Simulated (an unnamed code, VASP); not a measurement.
# Cross-check of Rb2Te between VASP and the unnamed code, part 2 of 3

Wanted: the spread between two codes on one cell, functional and k mesh. The cell is taken from a series of VASP runs on this material, whose earlier steps may have relaxed, scaled or displaced it; both programs get it as it stands.

VASP 6.6.1 and the unnamed code.

So far: The structure; the unnamed code: zone-centre phonons, LDA.

## 3. VASP: zone-centre phonons, LDA

Level of this step: LDA; plane waves and PAW (Rb_sv, Te) (VASP).

The same cell, functional (in two slightly different forms) and mesh now go to VASP, with its own data sets and cutoff.

Lines of VASP's logs that name or quote its potential files are left out.

The input, INCAR:

```
SYSTEM = Rb2Te
PREC = Accurate
ENCUT = 400
EDIFF = 1E-08
NELM = 100
ISMEAR = 0
SIGMA = 0.02
LREAL = .FALSE.
ALGO = Normal
GGA = CA
NBANDS = 18
LORBIT = 11
LWAVE = .FALSE.
LCHARG = .FALSE.
KPAR = 4
IBRION = 8
LEPSILON = .TRUE.
```

The input, POSCAR:

```
Rb2Te
1.0
    0.0000000000      4.2811040000      4.2811040000
    4.2811040000      0.0000000000      4.2811040000
    4.2811040000      4.2811040000      0.0000000000
Rb Te
2 1
Direct
    0.2500000000      0.2500000000      0.2500000000
    0.7500000000      0.7500000000      0.7500000000
    0.0000000000      0.0000000000      0.0000000000
```

The input, KPOINTS:

```
Automatic mesh
0
Gamma
8 8 8
0 0 0
```

Potentials, in the order of the species: Rb_sv and Te (LDA family, release 64).

Launch:

```console
mpirun -np 4 vasp_std
```

Output:

```text
[banner, memory and clock lines left out]
running    4 mpi-ranks, on    1 nodes
 distrk:  each k-point on    1 cores,    4 groups
 distr:  one band on    1 cores,    1 groups

 POSCAR found type information on POSCAR RbTe
 POSCAR found :  2 types and       3 ions
 LDA part: xc-table for (Slater(with rela. corr.)+CA(PZ))
 , standard interpolation
 POSCAR, INCAR and KPOINTS ok, starting setup
 FFT: planning ... GRIDC
 FFT: planning ... GRID_SOFT
 FFT: planning ... GRID
 WAVECAR not read
 entering main loop
       N       E                     dE             d eps       ncg     rms          rms(c)
DAV:   1     0.120050423802E+03    0.12005E+03   -0.83041E+03  1044   0.851E+02
DAV:   2     0.138559718925E+01   -0.11866E+03   -0.11634E+03  1252   0.193E+02
DAV:   3    -0.954193883026E+01   -0.10928E+02   -0.10904E+02  1760   0.546E+01
DAV:   4    -0.975539644833E+01   -0.21346E+00   -0.21337E+00  1468   0.777E+00
DAV:   5    -0.976411540536E+01   -0.87190E-02   -0.87184E-02  1590   0.113E+00    0.384E+00
DAV:   6    -0.903991414241E+01    0.72420E+00   -0.14608E+00  1188   0.397E+00    0.280E+00
DAV:   7    -0.891334334924E+01    0.12657E+00   -0.10118E+00  1170   0.288E+00    0.156E+00
DAV:   8    -0.892079404110E+01   -0.74507E-02   -0.19807E-01  1138   0.143E+00    0.284E-01
DAV:   9    -0.891407179072E+01    0.67223E-02   -0.44062E-02  1202   0.578E-01    0.235E-01
DAV:  10    -0.891486421158E+01   -0.79242E-03   -0.39797E-03  1406   0.188E-01    0.850E-02
DAV:  11    -0.891560828240E+01   -0.74407E-03   -0.10140E-03  1112   0.151E-01    0.361E-02
DAV:  12    -0.891560922996E+01   -0.94756E-06   -0.12837E-04  1432   0.537E-02    0.151E-02
DAV:  13    -0.891563601225E+01   -0.26782E-04   -0.43559E-05  1118   0.289E-02    0.112E-02
DAV:  14    -0.891563437605E+01    0.16362E-05   -0.84469E-06  1456   0.111E-02    0.655E-03
DAV:  15    -0.891563461528E+01   -0.23923E-06   -0.57545E-07  1184   0.366E-03    0.172E-03
DAV:  16    -0.891563459827E+01    0.17010E-07   -0.13639E-07  1328   0.128E-03    0.657E-04
DAV:  17    -0.891563459973E+01   -0.14618E-08   -0.10644E-08   984   0.505E-04
   1 F= -.89156346E+01 E0= -.89156346E+01  d E =-.198534E-28
 Linear response reoptimize wavefunctions to high precision
DAV:   1    -0.891563459996E+01   -0.22737E-09   -0.16993E-09   954   0.181E-04
DAV:   2    -0.891563459999E+01   -0.30923E-10   -0.45025E-10   682   0.903E-05
 Linear response G [H, r] |phi>, progress :
  Direction:   1
       N       E                     dE             d eps       ncg     rms
RMM:   1    -0.836033308241E+02   -0.83603E+02    0.79013E+02  2027   0.110E+02
RMM:   2    -0.896880280134E+02   -0.60847E+01   -0.20564E+01  2131   0.242E+01
RMM:   3    -0.902731352346E+02   -0.58511E+00   -0.51478E+00  2465   0.751E+00
RMM:   4    -0.903629291916E+02   -0.89794E-01   -0.12934E+00  2499   0.287E+00
RMM:   5    -0.903882570444E+02   -0.25328E-01   -0.39518E-01  2555   0.141E+00
RMM:   6    -0.903913241685E+02   -0.30671E-02   -0.39035E-02  2594   0.732E-01
RMM:   7    -0.903933723845E+02   -0.20482E-02   -0.47930E-02  2628   0.397E-01
RMM:   8    -0.903937978060E+02   -0.42542E-03    0.78711E-03  2650   0.200E-01
RMM:   9    -0.903938725525E+02   -0.74747E-04   -0.43430E-03  2656   0.112E-01
RMM:  10    -0.903939079963E+02   -0.35444E-04    0.70235E-03  2601   0.629E-02
RMM:  11    -0.903939405507E+02   -0.32554E-04   -0.18410E-03  2509   0.358E-02
RMM:  12    -0.903939629810E+02   -0.22430E-04    0.24558E-03  2438   0.216E-02
RMM:  13    -0.903939642934E+02   -0.13124E-05    0.24660E-05  2397   0.144E-02
RMM:  14    -0.903939420893E+02    0.22204E-04    0.16202E-03  2324   0.107E-02
RMM:  15    -0.903939552941E+02   -0.13205E-04    0.50044E-04  2309   0.866E-03
RMM:  16    -0.903939340019E+02    0.21292E-04    0.10705E-03  2285   0.761E-03
RMM:  17    -0.903939434403E+02   -0.94383E-05    0.49683E-04  2264   0.698E-03
RMM:  18    -0.903939282335E+02    0.15207E-04    0.96803E-04  2233   0.666E-03
RMM:  19    -0.903939379635E+02   -0.97299E-05    0.78378E-04  2216   0.648E-03
RMM:  20    -0.903939291059E+02    0.88576E-05    0.95769E-04  2175   0.639E-03
 Linear response G [H, r] |phi>, progress :
  Direction:   2
       N       E                     dE             d eps       ncg     rms
RMM:   1    -0.835415853440E+02   -0.83542E+02    0.78921E+02  2061   0.108E+02
RMM:   2    -0.895423662706E+02   -0.60008E+01   -0.20247E+01  2122   0.235E+01
RMM:   3    -0.901165983685E+02   -0.57423E+00   -0.54613E+00  2471   0.771E+00
RMM:   4    -0.902089975027E+02   -0.92399E-01   -0.14359E+00  2500   0.299E+00
RMM:   5    -0.902350970034E+02   -0.26100E-01   -0.43659E-01  2568   0.150E+00
RMM:   6    -0.902381575792E+02   -0.30606E-02   -0.11923E-01  2588   0.802E-01
RMM:   7    -0.902403386124E+02   -0.21810E-02   -0.19387E-02  2614   0.438E-01
RMM:   8    -0.902400199890E+02    0.31862E-03   -0.11708E-02  2652   0.226E-01
RMM:   9    -0.902404157297E+02   -0.39574E-03    0.47066E-03  2642   0.124E-01
[...]
dielectric tensor                  component  3 :     0.121    -0.195     4.077
 Linear response to external field, progress :
  Direction:   1
       N       E                     dE             d eps       ncg     rms          rms(c)
RMM:   1    -0.126647312429E+01   -0.12665E+01   -0.33426E+00  4773   0.394E+00
[...]
RMM:  13    -0.125194239599E+01    0.15326E-05   -0.17689E-04  5257   0.290E-03    0.109E-03
RMM:  14    -0.125193367254E+01    0.87235E-05   -0.12517E-04  4536   0.176E-03    0.625E-05
RMM:  15    -0.125193509673E+01   -0.14242E-05   -0.66325E-05  4179   0.976E-04    0.246E-04
RMM:  16    -0.125193314139E+01    0.19553E-05   -0.43871E-05  3715   0.624E-04    0.158E-04
RMM:  17    -0.125193215493E+01    0.98646E-06   -0.26063E-05  3812   0.445E-04    0.474E-05
RMM:  18    -0.125193242311E+01   -0.26818E-06   -0.16827E-05  3256   0.324E-04    0.563E-05
RMM:  19    -0.125193234374E+01    0.79366E-07   -0.11187E-05  3087   0.267E-04    0.257E-05
RMM:  20    -0.125193233557E+01    0.81751E-08   -0.69319E-06  2967   0.237E-04    0.136E-05
RMM:  21    -0.125193228742E+01    0.48149E-07   -0.50586E-06  2864   0.221E-04    0.456E-06
 change of polarisation eV/A/(eV/A) component  2 :     0.150     2.230    -0.067
 dielectric tensor                  component  2 :     0.173     3.572    -0.077
 Linear response to external field, progress :
  Direction:   3
       N       E                     dE             d eps       ncg     rms          rms(c)
RMM:   1    -0.126576460910E+01   -0.12658E+01   -0.33355E+00  4776   0.394E+00
RMM:   2    -0.137175598866E+01   -0.10599E+00   -0.21436E-01  4640   0.134E+00    0.265E+00
RMM:   3    -0.118980704325E+01    0.18195E+00   -0.23645E-01  3958   0.190E+00    0.122E+00
RMM:   4    -0.119864838336E+01   -0.88413E-02   -0.23723E-01  4014   0.180E+00    0.340E-01
RMM:   5    -0.124645035112E+01   -0.47802E-01   -0.47321E-02  4581   0.644E-01    0.692E-02
RMM:   6    -0.124950154677E+01   -0.30512E-02   -0.14874E-02  5053   0.252E-01    0.466E-02
RMM:   7    -0.125140267204E+01   -0.19011E-02   -0.71592E-03  4507   0.124E-01    0.286E-02
RMM:   8    -0.125147798958E+01   -0.75318E-04   -0.46431E-03  4411   0.736E-02    0.344E-02
RMM:   9    -0.125193522005E+01   -0.45723E-03   -0.18275E-03  5017   0.378E-02    0.113E-02
RMM:  10    -0.125193639618E+01   -0.11761E-05   -0.13217E-03  5041   0.206E-02    0.671E-03
RMM:  11    -0.125190721921E+01    0.29177E-04   -0.47028E-04  5420   0.102E-02    0.181E-03
RMM:  12    -0.125194198139E+01   -0.34762E-04   -0.35717E-04  5156   0.547E-03    0.151E-03
RMM:  13    -0.125193975126E+01    0.22301E-05   -0.14935E-04  5245   0.297E-03    0.114E-03
RMM:  14    -0.125193141406E+01    0.83372E-05   -0.12309E-04  4543   0.180E-03    0.584E-05
RMM:  15    -0.125193268881E+01   -0.12748E-05   -0.57409E-05  4209   0.100E-03    0.267E-04
RMM:  16    -0.125193059558E+01    0.20932E-05   -0.42534E-05  3693   0.636E-04    0.172E-04
RMM:  17    -0.125192985681E+01    0.73877E-06   -0.21820E-05  3695   0.447E-04    0.819E-05
RMM:  18    -0.125192984299E+01    0.13825E-07   -0.16179E-05  3311   0.328E-04    0.540E-05
RMM:  19    -0.125192982794E+01    0.15053E-07   -0.83350E-06  3271   0.267E-04    0.146E-05
RMM:  20    -0.125192991652E+01   -0.88583E-07   -0.68117E-06  2920   0.230E-04    0.181E-05
RMM:  21    -0.125192989724E+01    0.19278E-07   -0.36991E-06  2932   0.212E-04    0.250E-06
 change of polarisation eV/A/(eV/A) component  3 :     0.008     0.063     2.230
 dielectric tensor                  component  3 :     0.009     0.072     3.572
 Linear response DOF=           2
 Linear response progress:
  Degree of freedom:   1/  2
       N       E                     dE             d eps       ncg     rms          rms(c)
RMM:   1    -0.231991079091E+00   -0.23199E+00    0.20805E-01  5883   0.289E+00
RMM:   2    -0.236770566194E+00   -0.47795E-02   -0.22482E-02  6675   0.694E-01    0.447E-02
RMM:   3    -0.238456921952E+00   -0.16864E-02   -0.32330E-03  8107   0.226E-01    0.300E-02
RMM:   4    -0.238537541535E+00   -0.80620E-04   -0.66134E-05  8318   0.339E-02    0.201E-02
RMM:   5    -0.238609014545E+00   -0.71473E-04   -0.17454E-05  7946   0.190E-02    0.142E-03
RMM:   6    -0.238608160811E+00    0.85373E-06   -0.45566E-06  8907   0.694E-03    0.107E-03
RMM:   7    -0.238612111221E+00   -0.39504E-05   -0.38412E-07  8760   0.260E-03    0.355E-04
RMM:   8    -0.238612707587E+00   -0.59637E-06   -0.32354E-07  8645   0.128E-03    0.147E-04
RMM:   9    -0.238612340776E+00    0.36681E-06   -0.58898E-08  8861   0.710E-04    0.641E-05
RMM:  10    -0.238612254375E+00    0.86401E-07   -0.31557E-08  8697   0.406E-04    0.413E-05
RMM:  11    -0.238612215778E+00    0.38597E-07    0.18362E-08  8810   0.270E-04    0.132E-05
RMM:  12    -0.238612250725E+00   -0.34946E-07   -0.34977E-08  8735   0.194E-04    0.757E-06
RMM:  13    -0.238612267931E+00   -0.17207E-07   -0.15365E-08  8662   0.157E-04    0.549E-06
RMM:  14    -0.238612263171E+00    0.47606E-08   -0.23496E-08  8312   0.136E-04    0.335E-06
 first order change of Fermi-energy  -0.17143E+00
 force on displaced ion       1 direction 1 :  -1.030  -0.000  -0.000
 Born effective charge ion    1 direction 1 :   0.978   0.000   0.000
 Linear response progress:
  Degree of freedom:   2/  2
       N       E                     dE             d eps       ncg     rms          rms(c)
RMM:   1    -0.554252101405E-01   -0.55425E-01    0.60356E-02  4514   0.628E-01
RMM:   2    -0.551920402030E-01    0.23317E-03   -0.24697E-03  4158   0.159E-01    0.713E-02
RMM:   3    -0.553336262368E-01   -0.14159E-03   -0.36414E-04  4065   0.629E-02    0.465E-02
RMM:   4    -0.555048730425E-01   -0.17125E-03   -0.97586E-05  4186   0.344E-02    0.137E-02
RMM:   5    -0.556017601984E-01   -0.96887E-04   -0.25280E-05  4209   0.164E-02    0.657E-03
RMM:   6    -0.555949984326E-01    0.67618E-05   -0.38795E-06  4334   0.647E-03    0.250E-03
RMM:   7    -0.555966656640E-01   -0.16672E-05   -0.13726E-06  4510   0.246E-03    0.897E-04
RMM:   8    -0.555938330639E-01    0.28326E-05    0.46719E-06  4888   0.101E-03    0.550E-04
RMM:   9    -0.555937599143E-01    0.73150E-07   -0.24421E-07  4869   0.483E-04    0.267E-04
RMM:  10    -0.555937107638E-01    0.49150E-07    0.19667E-06  5047   0.220E-04    0.178E-05
RMM:  11    -0.555937080733E-01    0.26905E-08   -0.77699E-07  5162   0.123E-04    0.680E-06
RMM:  12    -0.555936965878E-01    0.11485E-07    0.38414E-07  5343   0.655E-05    0.836E-06
RMM:  13    -0.555936886759E-01    0.79119E-08   -0.12362E-08  5288   0.431E-05    0.601E-06
 first order change of Fermi-energy  -0.92956E-03
 force on displaced ion       3 direction 1 :  -1.433   0.000   0.000
 Born effective charge ion    3 direction 1 :  -1.956   0.000   0.000
 Born effective charges drift removed
 Linear response finished
```

Hardware: 4 MPI ranks of Intel Xeon 6975P-C (Granite Rapids), shared host.

[end of part 2 of 3]

[Lines on the potential files, build, host, timing and source positions are cut from VASP's logs without a mark.]

[Logs are printed without paths, hosts, clocks, repeated set-up lines and the standing remarks that a program may print on its own settings, such as how far it seeks lower states.]

[Hosts, paths, dates, database ids (printed as entryN), source tags and the programs' standing remarks are cut or masked in the printed files.]
